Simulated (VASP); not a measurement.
# Li2S (Fm-3m) in VASP: relaxation of cell and atoms with PBE

Aim: the relaxation of cell and atoms of Li2S with PBE.

Everything below comes from runs of VASP 6.6.1. Logs are shortened: lines on timing, memory, paths and dates and some standing lists are left out, and cuts for length are marked.

**1. The cell of the first run**

It takes space group Fm-3m (No. 225, cubic). The conventional cell has a = 5.670 Å, b = 5.670 Å, c = 5.670 Å, α = 90.00°, β = 90.00°, γ = 90.00°. Li (site symmetry -43m) has 4 S at 2.46 Å and 6 Li at 2.84 Å within 3.2 Å. S (site symmetry m-3m) has 8 Li at 2.46 Å within 3.2 Å.

**2. Relaxation of cell and atoms, PBE**

The input, INCAR:

```
SYSTEM = Li2S
PREC = Accurate
ENCUT = 750
EDIFF = 1E-7
ISMEAR = 0
SIGMA = 0.01
LREAL = .FALSE.
LASPH = .TRUE.
NELM = 120
ALGO = Normal
ISIF = 3
LWAVE = .FALSE.
LCHARG = .FALSE.
GGA = PE
IBRION = 2
NSW = 80
EDIFFG = -0.005
GGA_COMPAT = .FALSE.
NELMIN = 4
```

The input, KPOINTS:

```
regular mesh
0
G
  8 8 8
  0 0 0
```

The input, POSCAR:

```
Li2S
1.0
    0.0000000000      2.8351678000      2.8351678000
    2.8351678000      0.0000000000      2.8351678000
    2.8351678000      2.8351678000      0.0000000000
Li S
2 1
Direct
    0.7500000000      0.7500000000      0.7500000000
    0.2500000000      0.2500000000      0.2500000000
    0.0000000000      0.0000000000      0.0000000000
```

Potentials or basis: VASP PAW PBE potentials, release 64 (Li_sv, S).

Started as:

```bash
cat potpaw_PBE.64/Li_sv/POTCAR potpaw_PBE.64/S/POTCAR > POTCAR
mpirun -np 1 vasp_std > vasp.out
```

OUTCAR:

```text
SYSTEM = Li2S
   PREC = Accurate
   ENCUT = 750
   EDIFF = 1E-7
   ISMEAR = 0
   LREAL = .FALSE.
   LASPH = .TRUE.
   NELM = 120
   ISIF = 3
   GGA = PE
   IBRION = 2
   NSW = 80
   EDIFFG = -0.005
   NELMIN = 4

 ion  position               nearest neighbor table
   1  0.750  0.750  0.750-   3 2.46   3 2.46   3 2.46   3 2.46
   2  0.250  0.250  0.250-   3 2.46   3 2.46   3 2.46   3 2.46
   3  0.000  0.000  0.000-   1 2.46   1 2.46   2 2.46   2 2.46   2 2.46   2 2.46   1 2.46   1 2.46

  LATTYP: Found a face centered cubic cell.
 ALAT       =     5.6703356000

  Lattice vectors:

 A1 = (   0.0000000000,   2.8351678000,   2.8351678000)
 A2 = (   2.8351678000,   0.0000000000,   2.8351678000)
 A3 = (   2.8351678000,   2.8351678000,   0.0000000000)

Analysis of symmetry for initial positions (statically):
=====================================================================
 Subroutine PRICEL returns:
 Original cell was already a primitive cell.

 Routine SETGRP: Setting up the symmetry group for a
 face centered cubic supercell.

 Subroutine GETGRP returns: Found 48 space group operations
 (whereof 48 operations were pure point group operations)
 out of a pool of 48 trial point group operations.

The static configuration has the point symmetry O_h .

Analysis of symmetry for dynamics (positions and initial velocities):
=====================================================================
 Subroutine PRICEL returns:
 Original cell was already a primitive cell.

 Routine SETGRP: Setting up the symmetry group for a
 face centered cubic supercell.

 Subroutine GETGRP returns: Found 48 space group operations
 (whereof 48 operations were pure point group operations)
 out of a pool of 48 trial point group operations.

The dynamic configuration has the point symmetry O_h .

 Subroutine INISYM returns: Found 48 space group operations
 (whereof 48 operations are pure point group operations),
 and found     1 'primitive' translations

----------------------------------------------------------------------------------------

                                     Primitive cell

  volume of cell :      45.5792

  direct lattice vectors                    reciprocal lattice vectors
     0.000000000  2.835167800  2.835167800    -0.176356405  0.176356405  0.176356405
     2.835167800  0.000000000  2.835167800     0.176356405 -0.176356405  0.176356405
     2.835167800  2.835167800  0.000000000     0.176356405  0.176356405 -0.176356405

  length of vectors
     4.009532754  4.009532754  4.009532754     0.305458253  0.305458253  0.305458253

  position of ions in fractional coordinates (direct lattice)
     0.750000000  0.750000000  0.750000000
     0.250000000  0.250000000  0.250000000
     0.000000000  0.000000000  0.000000000

  ion indices of the primitive-cell ions
   primitive index   ion index
                 1           1
                 2           2
                 3           3

----------------------------------------------------------------------------------------

 KPOINTS: regular mesh

Automatic generation of k-mesh.
 Grid dimensions read from file:
 generate k-points for:    8    8    8

 Generating k-lattice:

  Cartesian coordinates                     Fractional coordinates (reciprocal lattice)
    -0.022044551  0.022044551  0.022044551     0.125000000  0.000000000  0.000000000
     0.022044551 -0.022044551  0.022044551     0.000000000  0.125000000  0.000000000
     0.022044551  0.022044551 -0.022044551     0.000000000  0.000000000  0.125000000

  Length of vectors
     0.038182282  0.038182282  0.038182282

  Shift w.r.t. Gamma in fractional coordinates (k-lattice)
     0.000000000  0.000000000  0.000000000

 Subroutine IBZKPT returns following result:
 ===========================================

 Found     29 irreducible k-points:

 Following reciprocal coordinates:
            Coordinates               Weight
  0.000000  0.000000  0.000000      1.000000
  0.125000  0.000000  0.000000      8.000000
  0.250000  0.000000  0.000000      8.000000
  0.375000  0.000000  0.000000      8.000000
  0.500000  0.000000  0.000000      4.000000
  0.125000  0.125000  0.000000      6.000000
[... 16 lines left out ...]
  0.500000  0.250000  0.125000     48.000000
 -0.375000  0.250000  0.125000     24.000000
 [... further k-points ...]
   k-points           NKPTS =     29   k-points in BZ     NKDIM =     29   number of bands    NBANDS=     10
   number of dos      NEDOS =    301   number of ions     NIONS =      3
   total plane-waves  NPLWV =  46656
   dimension x,y,z NGX =    36 NGY =   36 NGZ =   36
   dimension x,y,z NGXF=    72 NGYF=   72 NGZF=   72
   ions per type =               2   1
   NGX,Y,Z   is equivalent  to a cutoff of  14.93, 14.93, 14.93 a.u.
   NGXF,Y,Z  is equivalent  to a cutoff of  29.85, 29.85, 29.85 a.u.
 SYSTEM =  Li2S
   PREC   = accura    normal or accurate (medium, high low for compatibility)
   ISTART =      0    job   : 0-new  1-cont  2-samecut
   ICHARG =      2    charge: 1-file 2-atom 10-const
   ISPIN  =      1    spin polarized calculation?
   LNONCOLLINEAR =      F non collinear calculations
   LSORBIT =      F    spin-orbit coupling
   LASPH  =      T    aspherical Exc in radial PAW
   ENCUT  =  750.0 eV  55.12 Ry    7.42 a.u.   8.95  8.95  8.95*2*pi/ulx,y,z
   NELM   =    120;   NELMIN=  4; NELMDL= -5     # of ELM steps
   EDIFF  = 0.1E-06   stopping-criterion for ELM
   LREAL  =      F    real-space projection
   EDIFFG = -.5E-02   stopping-criterion for IOM
   NSW    =     80    number of steps for IOM
   IBRION =      2    ionic relax: 0-MD 1-quasi-New 2-CG
   NFREE  =      1    steps in history (QN), initial steepest desc. (CG)
   ISIF   =      3    stress and relaxation
   ISYM   =      2    0-nonsym 1-usesym 2-fastsym
   POTIM  = 0.5000    time-step for ionic-motion
   TEBEG  =    0.0;   TEEND  =   0.0 temperature during run
   PSTRESS=    0.0 pullay stress
   NELECT =      12.0000    total number of electrons
   NUPDOWN=      -1.0000    fix difference up-down
   EMIN   =  10.00;   EMAX   =-10.00  energy-range for DOS
   EFERMI =   0.00;   METHOD = LEGACY
   ISMEAR =     0;   SIGMA  =   0.01  broadening in eV -4-tet -1-fermi 0-gaus
   EFERMI_NEDOS =   21; number of points for ismear=-14 and -15
   IALGO  =     38    algorithm
   IMIX   =      4    mixing-type and parameters
     AMIX     =   0.40;   BMIX     =  1.00
     AMIX_MAG =   1.60;   BMIX_MAG =  1.00
  volume/ion in A,a.u.               =      15.19       102.53
  Fermi-wavevector in a.u.,A,eV,Ry     =   1.049252  1.982799 14.979059  1.100930
  Thomas-Fermi vector in A             =   2.184207
   LORBIT       =      0    0 simple, 1 ext, 2 COOP (PROOUT), +10 PAW based schemes
   GGA     = PE    functional components
   LHFCALC =     F    Hartree Fock is set to
   AEXX    =    0.0000 exact exchange contribution
   IVDW    =     0    specifies the selected vdW correction
   LEPSILON=     F    determine dielectric tensor
   LRPA    =     F    only Hartree local field effects (RPA)
 conjugate gradient relaxation of ions
 non-spin polarized calculation
 Gauss-broadening in eV      SIGMA  =   0.01
  energy-cutoff  :      750.00
  volume of cell :       45.58
 maximum number of plane-waves:      2148
   NGX = 17   NGY = 17   NGZ = 17

--------------------------------------- Ionic step        1  -------------------------------------------

 number of electron      11.9999997 magnetization

 Free energy of the ion-electron system (eV)
  ---------------------------------------------------
  ext. energy  EPLUGINS =         0.00000000
  ---------------------------------------------------
  free energy    TOTEN  =       -11.99314598 eV

  energy without entropy =      -11.99314598  energy(sigma->0) =      -11.99314598

------------------------ aborting loop because EDIFF is reached ----------------------------------------

  FORCE on cell =-STRESS in cart. coord.  units (eV):
  Direction    XX          YY          ZZ          XY          YZ          ZX
  --------------------------------------------------------------------------------------
  -------------------------------------------------------------------------------------
  Total        0.1873284      0.1873284      0.1873284     -0.0000000     -0.0000000      0.0000000
  in kB        6.5848799      6.5848799      6.5848799     -0.0000000     -0.0000000      0.0000000
  external PRESSURE =       6.5848799 kB  Pullay stress =       0.0000000 kB
[... 59 lines left out ...]
  energy  without entropy=      -11.9943315917  energy(sigma->0) =      -11.99433159

--------------------------------------- Ionic step        3  -------------------------------------------

 number of electron      11.9999998 magnetization

 Free energy of the ion-electron system (eV)
  ---------------------------------------------------
  ext. energy  EPLUGINS =         0.00000000
  ---------------------------------------------------
  free energy    TOTEN  =       -11.99457372 eV

  energy without entropy =      -11.99457372  energy(sigma->0) =      -11.99457372

 E-fermi :   1.5775     XC(G=0):  -8.5041

 val. band max:        1.4568151452   @ k =   0.0000   0.0000   0.0000
 cond. band min:       4.8473361268   @ k =   0.5000   0.5000   0.0000
 fundamental gap:      3.3905209816
 Fermi energy:         1.5774694353

 k-point     1 :       0.0000    0.0000    0.0000
  band No.  band energies     occupation
      1     -42.7155      2.00000
      2     -42.6731      2.00000
      3      -9.5653      2.00000
      4       1.4568      2.00000
      5       1.4568      2.00000
      6       1.4568      2.00000
      7       5.7214      0.00000
      8       7.6866      0.00000
      9       7.6866      0.00000
     10       7.6866      0.00000
[... 287 lines left out ...]
 k-point    24 :      -0.3750    0.2500    0.1250
  band No.  band energies     occupation
      1     -42.6934      2.00000
      2     -42.6934      2.00000
      3      -9.0657      2.00000
      4      -1.1161      2.00000
      5       0.2153      2.00000
      6       0.5550      2.00000
      7       7.3191      0.00000
      8       8.0981      0.00000
      9       9.8085      0.00000
     10      10.4477      0.00000

 [... further k-points ...]

------------------------ aborting loop because EDIFF is reached ----------------------------------------

  FORCE on cell =-STRESS in cart. coord.  units (eV):
  Direction    XX          YY          ZZ          XY          YZ          ZX
  --------------------------------------------------------------------------------------
  -------------------------------------------------------------------------------------
  Total       -0.0049491     -0.0049491     -0.0049491      0.0000000     -0.0000000      0.0000000
  in kB       -0.1712814     -0.1712814     -0.1712814      0.0000000     -0.0000000      0.0000000
  external PRESSURE =      -0.1712814 kB  Pullay stress =       0.0000000 kB
[... 18 lines left out ...]
  FREE ENERGIE OF THE ION-ELECTRON SYSTEM (eV)
  ---------------------------------------------------
  free  energy   TOTEN  =       -11.9945737226 eV

  energy  without entropy=      -11.9945737226  energy(sigma->0) =      -11.99457372

 reached required accuracy - stopping structural energy minimisation
```

Wall time 41 s (1 thread of AMD EPYC 7R13 (Zen 3), shared host); peak memory 0.18 GiB.

What came out:

| Item | Value |
| --- | --- |
| Free energy | -11.9946 eV |
| Relaxed volume | 15.43 Å³/atom |
| Relaxed cell | a = 4.030 Å, b = 4.030 Å, c = 4.030 Å, α = 60.00°, β = 60.00°, γ = 60.00° |
| Space group after relaxing (to 0.1 Å) | Fm-3m (No. 225) |
| Energy gained by relaxing | 0.5 meV/atom |
| Ionic steps | 3 |
| Pressure after relaxing | 0.0 GPa |
| Band gap on the k mesh | 3.39 eV (least direct gap 4.26 eV) |

Step by step:
```csv
step,energy change (eV),largest force (eV/Å),pressure (GPa),volume (Å³)
1,0.0000,0.0000,0.66,45.58
2,-0.0012,0.0000,0.27,45.99
3,-0.0014,0.0000,-0.02,46.29
```

Final structure:
```xyz
3
Lattice="0.0000 2.8499 2.8499 2.8499 0.0000 2.8499 2.8499 2.8499 0.0000" Properties=species:S:1:pos:R:3 pbc="T T T"
Li    4.2749    4.2749    4.2749
Li    1.4250    1.4250    1.4250
S     0.0000    0.0000    0.0000
```
